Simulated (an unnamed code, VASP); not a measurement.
## Cross-check of HfS2 between VASP and the unnamed code

One calculation is typed for both programs; each brings its own data sets. How far apart do they land? The cell is taken from a series of runs on this material, whose earlier steps may have relaxed, scaled, displaced or heated it; both programs get it as it stands.

Program: the unnamed code. Level of theory: plane waves, with VASP 6.6.1 beside it; PBE and LDA. Results are calculated unless marked as measured.

## 1. The structure

The cell holds 3 atoms: 1 Hf and 2 S. Its edges and angles: a = 3.653 Å, b = 3.653 Å, c = 17.890 Å, α = 90.0°, β = 90.0°, γ = 120.0°. Vacuum lies along c.

## 2. The unnamed code: single point, PBE

The unnamed code runs on its default PAW (the set named soft_2) files.

With cell and atoms fixed, the geometry can't cause a difference; cores, projectors, grids and the points listed under the comparison can.

input.yaml

```yaml
crystal:
  lattice:
    - [3.6525492013, 3.0e-09, 0.0]
    - [-1.8262746032, 3.1632003954, 0.0]
    - [0.0, 0.0, 17.89]
  atoms:
    - { symbol: Hf, position: [0.0, 0.0, 0.5] }
    - { symbol: S, position: [0.3333333333, 0.6666666667, 0.4192190884] }
    - { symbol: S, position: [0.6666666667, 0.3333333333, 0.5807809116] }
kpoints:
  mp_grid: { grid: [8, 8, 1] }
scf:
  occupations: { method: fixed }
hamiltonian:
  xc: pbe
  pseudopotentials: { kind: paw }
output:
  optics:
    e_range: [0, 15]
    de: 0.05
    sigma: 0.1
    nscf_kmesh: { grid: [15, 15, 1] }
    bands: { spectra_wanted_up_to: 15 }
```

Started as:

```console
$ dft run input.yaml --threads 4 --pin off --max-ram 8192MiB --backend cpu --events-out ev --progress --plain --runs-dir out
```

Numbers of over 12 decimals in the logs are rounded to 6 here.

Output:

```text
Engine: dft, x86_64-unknown-linux-gnu
Pseudopotentials: kind: paw
Pseudopotential: Hf, paw, valence charge 26, recommended cutoff 420 eV (normal), Hf.paw
Pseudopotential: S, paw, valence charge 6, recommended cutoff 420 eV (normal), S.paw
Functional definition: PBE
  parameter kappa = 0.804
  parameter beta = 0.066725
  exchange = pbe_x(kappa = kappa, mu = beta*pi^2/3)
  correlation = pbe_c(beta = beta)
Crystal: 3 atoms, lattice volume = 206.696 Å³
Basis set: ecut = 420 eV, 3935 PW (Γ)
Bands: 23, of which v1, the nominal top of the filled ones, is band 19 counted from 1 (18 counted from 0)
Symmetry: 12 space group operations
Space group: P-3m1 (ITA 164), of the structure as read, at distance tolerance 5.9e-5 Å
k-points: 10 of 64
Non-local potential: Hf, projectors of the file, l = 0: 3, l = 1: 2, l = 2: 2, l = 3: 3
Non-local potential: S, projectors of the file, l = 0: 2, l = 1: 2, l = 2: 2
PAW form: soft (Blöchl's): semilocal exchange-correlation on the pseudo side does not see the compensation charge
PAW one-centre angular grid: Hf, 590 points (default); XC on 64 Gauss nodes
PAW one-centre angular grid: S, 110 points (default); XC on 64 Gauss nodes
Initial density: superposition of atomic densities (neutral atoms: chi_scale 0, normalization atom), corrected by the library's trained network
Initial wavefunctions: pseudopotential atomic-orbital guess
Functional: x = pbe(κ = 0.804, μ = 0.219515), c = pbe(β = 0.066725)
SCF iter   1: F=—  HF=-17530.203678 eV  |F-HF|=—  |Δ(HF+E_count)|=         —  Δρ=9.41e-4  dr2=2.20e-3  ethr=1.77e-3  ⟨swp⟩=5.3  Hψ=971  notcnv=0  defer=15
preconditioner: auto → Resta (q_TF=auto, 2.057 Å⁻¹)  ε∞=2.5  [insulator: Δε(μ)=1.295 eV  Ē_g=11.680 eV  n_scr=28 (ndim 8)  ℏωp=14.1 eV  f_vac=0.660  ε∞_Penn≈2.5  vacuum switching on, ρ_ref=9.9e-3 e/Å³]
SCF iter   2: F=—  HF=-17530.203361 eV  |F-HF|=—  |Δ(HF+E_count)|=   3.16e-4  Δρ=4.80e-4  dr2=3.72e-4  ethr=5.79e-6  ⟨swp⟩=2.9  Hψ=563  notcnv=0  defer=20
SCF iter   3: F=—  HF=-17530.203978 eV  |F-HF|=—  |Δ(HF+E_count)|=   6.16e-4  Δρ=1.25e-4  dr2=8.45e-5  ethr=9.79e-7  ⟨swp⟩=2.5  Hψ=390  notcnv=0  defer=20
SCF iter   4: F=—  HF=-17530.204038 eV  |F-HF|=—  |Δ(HF+E_count)|=   6.08e-5  Δρ=4.37e-5  dr2=5.99e-6  ethr=2.22e-7  ⟨swp⟩=2.2  Hψ=303  notcnv=0  defer=16
SCF iter   5: F=—  HF=-17530.204041 eV  |F-HF|=—  |Δ(HF+E_count)|=   2.40e-6  Δρ=2.07e-5  dr2=9.78e-7  ethr=1.58e-8  ⟨swp⟩=2.3  Hψ=405  notcnv=0  defer=10
SCF iter   6: F=—  HF=-17530.204068 eV  |F-HF|=—  |Δ(HF+E_count)|=   2.69e-5  Δρ=7.55e-6  dr2=1.99e-7  ethr=2.57e-9  ⟨swp⟩=2.0  Hψ=405  notcnv=0  defer=6
SCF iter   7: F=—  HF=-17530.204068 eV  |F-HF|=—  |Δ(HF+E_count)|=   9.55e-9  Δρ=1.58e-6  dr2=8.32e-9  ethr=5.24e-10  ⟨swp⟩=2.0  Hψ=401  notcnv=0  defer=6
SCF iter   8: F=—  HF=-17530.204068 eV  |F-HF|=—  |Δ(HF+E_count)|=   2.66e-9  Δρ=4.83e-7  dr2=4.06e-10  ethr=2.19e-11  ⟨swp⟩=2.0  Hψ=410  notcnv=0  defer=6
SCF iter   9: F=—  HF=-17530.204068 eV  |F-HF|=—  |Δ(HF+E_count)|=  1.49e-10  Δρ=1.44e-7  dr2=4.98e-11  ethr=1.07e-12  ⟨swp⟩=2.2  Hψ=410  notcnv=0  defer=6
SCF iter  10: F=-17530.204068 eV  HF=-17530.204068 eV  |F-HF|=1.09e-11  |Δ(HF+E_count)|=  3.64e-12  Δρ=1.10e-8  dr2=5.03e-13  ethr=1.00e-12  ⟨swp⟩=6.6  Hψ=921  notcnv=0
SCF 1 converged in 10 iterations: F = -17530.204068 eV  dr2 = 5.03e-13
  greatest PAW one-centre occupation: 0.999 electrons in one spin orbital (limit 2), on the Hf atom at site 0 (counted from 0), in its partial waves of l = 0
NSCF: frozen V_eff on 27 k-points
NSCF: frozen V_eff on 1 k-points
[...]
output.optics: what the bands over the 60 summed would add to eps1, eps2 and the energy-loss function is held between a lower and an upper bound (7 Lanczos steps). eps1, eps2 and their loss function (loss_summed_bands) are given on every row as the summed bands alone make them. Along an axis, on a row where the two bounds hold the loss function to about 1 % of the greater of itself and 0.5 % of |1/eps|, its cell (loss_completed) is given, with the completed eps1 and eps2 that it is formed of (a cell that is left empty reads nan in the table and null in the record). The two bounds hold it so along every axis on all 301 rows up to 15.000 eV. [rest of the remark cut]
SCF converged after 10 iterations
Free energy (F): -17530.204068 eV
Harris-Foulkes:  -17530.204068 eV  (|F-HF|=1.09e-11)
Internal energy: -17530.204068 eV  (E = F + TS)
E sigma→0 (E₀):  -17530.204068 eV
Fermi energy:    -1.439906 eV
--- Per-component energies (eV) ---
  E_band       = -602.765678
  E_kinetic    = 633.033101
  E_local      = -28744.441886  (includes V_loc(G=0)·N_el)
  E_nonlocal   = -1187.009746
  E_hartree    = 13860.042102
  E_xc         = -493.560808
  E_vxc        = -440.038165  (∫ρ·V_xc dr)
  E_paw        = -8127.196120  (= ΣΔE_a)
  E_vpaw       = 1415.606711  (= ΣTr[D̂ρ^β])
  E_aug_tail   = 0.000002  (compensation charges beyond the density's cutoff)
  E_ewald      = 6528.929287
  E_smearing   = -0.000000  (= −TS)
  E_closure    = -0.000000  (closes the sum)
  Σ components = -17530.204068   (vs F -17530.204068, Δ=0.00e0)
--- Band table (eV; the first three rows and the last of 10) ---
  k-point 0: bands = [... 15 lower, -4.0417, -2.2644, -1.4399, -1.4399, 0.6324, 0.6324, 1.3820, 3.8705]
  k-point 1: bands = [... 15 lower, -3.9523, -2.4124, -1.9721, -1.8195, 0.6119, 1.1216, 1.7103, 3.5798]
  k-point 2: bands = [... 15 lower, -3.7939, -3.7736, -2.3217, -1.9330, 0.2602, 1.8862, 2.2460, 3.5903]
  k-point 9: bands = [... 15 lower, -4.3850, -3.4424, -3.2942, -2.9516, 1.1613, 2.1493, 2.3725, 4.1457]
```

It took 26 s on 4 threads of Intel Xeon Platinum 8488C (Sapphire Rapids), shared host; peak memory 1.1 GiB.

## 3. VASP: single point, PBE

The same cell, functional and mesh now go to VASP, with its own data sets.

Lines of VASP's logs that name or quote its potential files are left out.

INCAR

```
SYSTEM = HfS2
PREC = Accurate
ENCUT = 400
EDIFF = 1E-06
NELM = 120
ISMEAR = 0
SIGMA = 0.01
LREAL = .FALSE.
ALGO = Normal
GGA = PE
NBANDS = 17
LASPH = .TRUE.
LORBIT = 11
LWAVE = .FALSE.
LCHARG = .FALSE.
ISIF = 2
GGA_COMPAT = .FALSE.
EFERMI = MIDGAP
```

POSCAR

```
HfS2
1.0
    3.6525492013      0.0000000030      0.0000000000
   -1.8262746032      3.1632003954      0.0000000000
    0.0000000000      0.0000000000     17.8900000000
Hf S
1 2
Direct
    0.0000000000      0.0000000000      0.5000000000
    0.3333333333      0.6666666667      0.4192190884
    0.6666666667      0.3333333333      0.5807809116
```

KPOINTS

```
Automatic mesh
0
Gamma
8 8 1
0 0 0
```

The projector-augmented-wave data sets are Hf_pv and S (PBE family, release 64).

Started as:

```console
$ mpirun -np 1 vasp_std
```

Output:

```text
[banner, memory and clock lines left out]
running    1 mpi-ranks, on    1 nodes
 distrk:  each k-point on    1 cores,    1 groups
 distr:  one band on    1 cores,    1 groups

 POSCAR found type information on POSCAR HfS
 POSCAR found :  2 types and       3 ions
 LDA part: xc-table for (Slater+PW92), standard interpolation
 POSCAR, INCAR and KPOINTS ok, starting setup
 FFT: planning ... GRIDC
 FFT: planning ... GRID_SOFT
 FFT: planning ... GRID
 WAVECAR not read
 entering main loop
       N       E                     dE             d eps       ncg     rms          rms(c)
DAV:   1     0.930147092408E+02    0.93015E+02   -0.89784E+03   420   0.803E+02
DAV:   2    -0.145084009347E+02   -0.10752E+03   -0.10450E+03   434   0.173E+02
DAV:   3    -0.246581435145E+02   -0.10150E+02   -0.10111E+02   453   0.524E+01
DAV:   4    -0.248221117101E+02   -0.16397E+00   -0.16362E+00   504   0.799E+00
DAV:   5    -0.248271466813E+02   -0.50350E-02   -0.50333E-02   488   0.130E+00    0.479E+01
DAV:   6    -0.230266206959E+02    0.18005E+01   -0.52294E+00   412   0.107E+01    0.361E+01
DAV:   7    -0.230684070890E+02   -0.41786E-01   -0.25060E+00   470   0.892E+00    0.790E+00
DAV:   8    -0.229219716980E+02    0.14644E+00   -0.65228E-01   444   0.445E+00    0.257E+00
DAV:   9    -0.229209355779E+02    0.10361E-02   -0.48464E-02   502   0.133E+00    0.847E-01
DAV:  10    -0.229206810675E+02    0.25451E-03   -0.48999E-03   477   0.361E-01    0.320E-01
DAV:  11    -0.229204565601E+02    0.22451E-03   -0.57039E-04   503   0.129E-01    0.169E-01
DAV:  12    -0.229204208170E+02    0.35743E-04   -0.11246E-04   504   0.516E-02    0.106E-01
DAV:  13    -0.229204776357E+02   -0.56819E-04   -0.56599E-05   450   0.338E-02    0.129E-02
DAV:  14    -0.229205833850E+02   -0.10575E-03   -0.88582E-05   423   0.347E-02    0.324E-02
DAV:  15    -0.229206251682E+02   -0.41783E-04   -0.65354E-06   461   0.106E-02    0.233E-02
DAV:  16    -0.229206546116E+02   -0.29443E-04   -0.74282E-06   474   0.789E-03    0.176E-02
DAV:  17    -0.229206968336E+02   -0.42222E-04   -0.16791E-06   398   0.479E-03    0.936E-03
DAV:  18    -0.229207304820E+02   -0.33648E-04   -0.16905E-06   372   0.443E-03    0.147E-02
DAV:  19    -0.229207493048E+02   -0.18823E-04   -0.11713E-06   372   0.368E-03    0.683E-04
DAV:  20    -0.229207522254E+02   -0.29206E-05   -0.11315E-07   416   0.144E-03    0.133E-03
DAV:  21    -0.229207547965E+02   -0.25711E-05   -0.14355E-07   350   0.104E-03    0.786E-04
DAV:  22    -0.229207551516E+02   -0.35512E-06   -0.12769E-08   388   0.367E-04
   1 F= -.22920755E+02 E0= -.22920755E+02  d E =0.000000E+00
```

Parts of OUTCAR (step 3):

```text
ion  position               nearest neighbor table
   1  0.000  0.000  0.500-   2 2.56   3 2.56   2 2.56   3 2.56   3 2.56   2 2.56
   2  0.333  0.667  0.419-   1 2.56   1 2.56   1 2.56
   3  0.667  0.333  0.581-   1 2.56   1 2.56   1 2.56

  LATTYP: Found a hexagonal cell.
 ALAT       =     3.6525492013
 C/A-ratio  =     4.8979490800

 Subroutine GETGRP returns: Found 12 space group operations
 (whereof 12 operations were pure point group operations)

The static configuration has the point symmetry D_3d.

 Found     10 irreducible k-points:

   k-points           NKPTS =     10   k-points in BZ     NKDIM =     10   number of bands    NBANDS=     17

   dimension x,y,z NGX =    24 NGY =   24 NGZ =  120
   dimension x,y,z NGXF=    48 NGYF=   48 NGZF=  240

   ENCUT  =  400.0 eV  29.40 Ry    5.42 a.u.   5.96  5.96 29.17*2*pi/ulx,y,z

   NELECT =      22.0000    total number of electrons

 k-points in reciprocal lattice and weights: Automatic mesh
   0.00000000  0.00000000  0.00000000       0.016
   0.12500000  0.00000000  0.00000000       0.094
   0.25000000  0.00000000  0.00000000       0.094
   0.37500000  0.00000000  0.00000000       0.094
   0.50000000  0.00000000  0.00000000       0.047
   0.12500000  0.12500000  0.00000000       0.094
   0.25000000  0.12500000  0.00000000       0.188
   0.37500000  0.12500000  0.00000000       0.188
   0.25000000  0.25000000  0.00000000       0.094
   0.37500000  0.25000000  0.00000000       0.094

 average (electrostatic) potential at core
       1 -45.8027       2 -93.6194       3 -93.6194

 E-fermi :  -2.6508

 k-point     1 :       0.0000    0.0000    0.0000
  band No.  band energies     occupation
    ...
      7      -5.8852      2.00000
      8      -5.8852      2.00000
      9      -4.1390      2.00000
     10      -3.3128      2.00000
     11      -3.3128      2.00000
     12      -1.2234      0.00000
     13      -1.2234      0.00000
     14      -0.4857      0.00000
     15       2.0182      0.00000
     16       2.4168      0.00000
    ...

 k-point     2 :       0.1250    0.0000    0.0000
  band No.  band energies     occupation
    ...
      7      -6.2048      2.00000
      8      -5.7974      2.00000
      9      -4.2801      2.00000
     10      -3.8426      2.00000
     11      -3.6871      2.00000
     12      -1.2472      0.00000
     13      -0.7378      0.00000
     14      -0.1554      0.00000
     15       1.7247      0.00000
     16       2.3370      0.00000
    ...

 k-point     3 :       0.2500    0.0000    0.0000
  band No.  band energies     occupation
    ...
      7      -6.4832      2.00000
      8      -5.6414      2.00000
      9      -5.6316      2.00000
     10      -4.1839      2.00000
     11      -3.8009      2.00000
     12      -1.6001      0.00000
     13       0.0241      0.00000
     14       0.3823      0.00000
     15       1.7366      0.00000
     16       2.4020      0.00000
    ...

  Total       -0.2521585     -0.2521585     -0.1840311     -0.0000000      0.0000000     -0.0000000
  in kB       -1.9545696     -1.9545696     -1.4264901     -0.0000000      0.0000000     -0.0000000
  external PRESSURE =      -1.7785431 kB  Pullay stress =       0.0000000 kB

  energy-cutoff  :      400.00
  volume of cell :      206.70
      direct lattice vectors                 reciprocal lattice vectors
     3.652549201  0.000000003  0.000000000     0.273781391  0.158067760  0.000000000
    -1.826274603  3.163200395  0.000000000    -0.000000000  0.316135519  0.000000000
     0.000000000  0.000000000 17.890000000     0.000000000  0.000000000  0.055897149

 POSITION                                       TOTAL-FORCE (eV/Angst)
 -----------------------------------------------------------------------------------
      0.00000      0.00000      8.94500         0.000000      0.000000      0.000000
     -0.00000      2.10880      7.49983        -0.000000      0.000000      0.055142
      1.82627      1.05440     10.39017         0.000000     -0.000000     -0.055142
 -----------------------------------------------------------------------------------
    total drift:                                0.000000     -0.000000      0.000000

  FREE ENERGIE OF THE ION-ELECTRON SYSTEM (eV)
  ---------------------------------------------------
  free  energy   TOTEN  =       -22.9207551516 eV

  energy  without entropy=      -22.9207551516  energy(sigma->0) =      -22.92075515

 total charge
# of ion       s       p       d       tot
------------------------------------------
    1        0.308   6.511   1.409   8.228
    2        1.341   2.425   0.000   3.765
    3        1.341   2.425   0.000   3.765
--------------------------------------------------
tot          2.989  11.361   1.409  15.759

[... 3 further parts left out ...]
```

Harder data sets than Hf_pv exist (the GW ones), and pressures, volumes and forces can shift noticeably with them.

## 4. Comparison

Known differences besides the potentials themselves: fixed occupations in the unnamed code, narrow Gaussian smearing in VASP; the data sets hold 38 valence electrons in the unnamed code (on its default PAW (the set named soft_2) files) and 22 in VASP; the cutoff is 420 eV in the unnamed code and 400 eV in VASP. Total energies have different zeros and are not compared.

The two programs side by side:

| quantity | unnamed code | VASP | difference |
| --- | --- | --- | --- |
| gap on the k mesh (eV) | 1.311 | 1.324 | -0.013 |

A gap on the mesh is an upper bound, since the band edges may lie between its points; neither run holds spin-orbit coupling, which can move the band edges of a compound of Hf. Where the cell holds vacuum, a pressure given here is an average over it and none of the material.

(Part 1 of 2 ends here.)

[Lines on the potential files, build, host, timing and source positions are cut from VASP's logs without a mark.]

[Logs are printed without paths, hosts, clocks, repeated set-up lines and the standing remarks that a program may print on its own settings, such as how far it seeks lower states.]

[Hosts, paths, dates, database ids (printed as entryN), source tags and the programs' standing remarks are cut or masked in the printed files.]

[VASP runs that did not converge can be left out without a line of their own.]
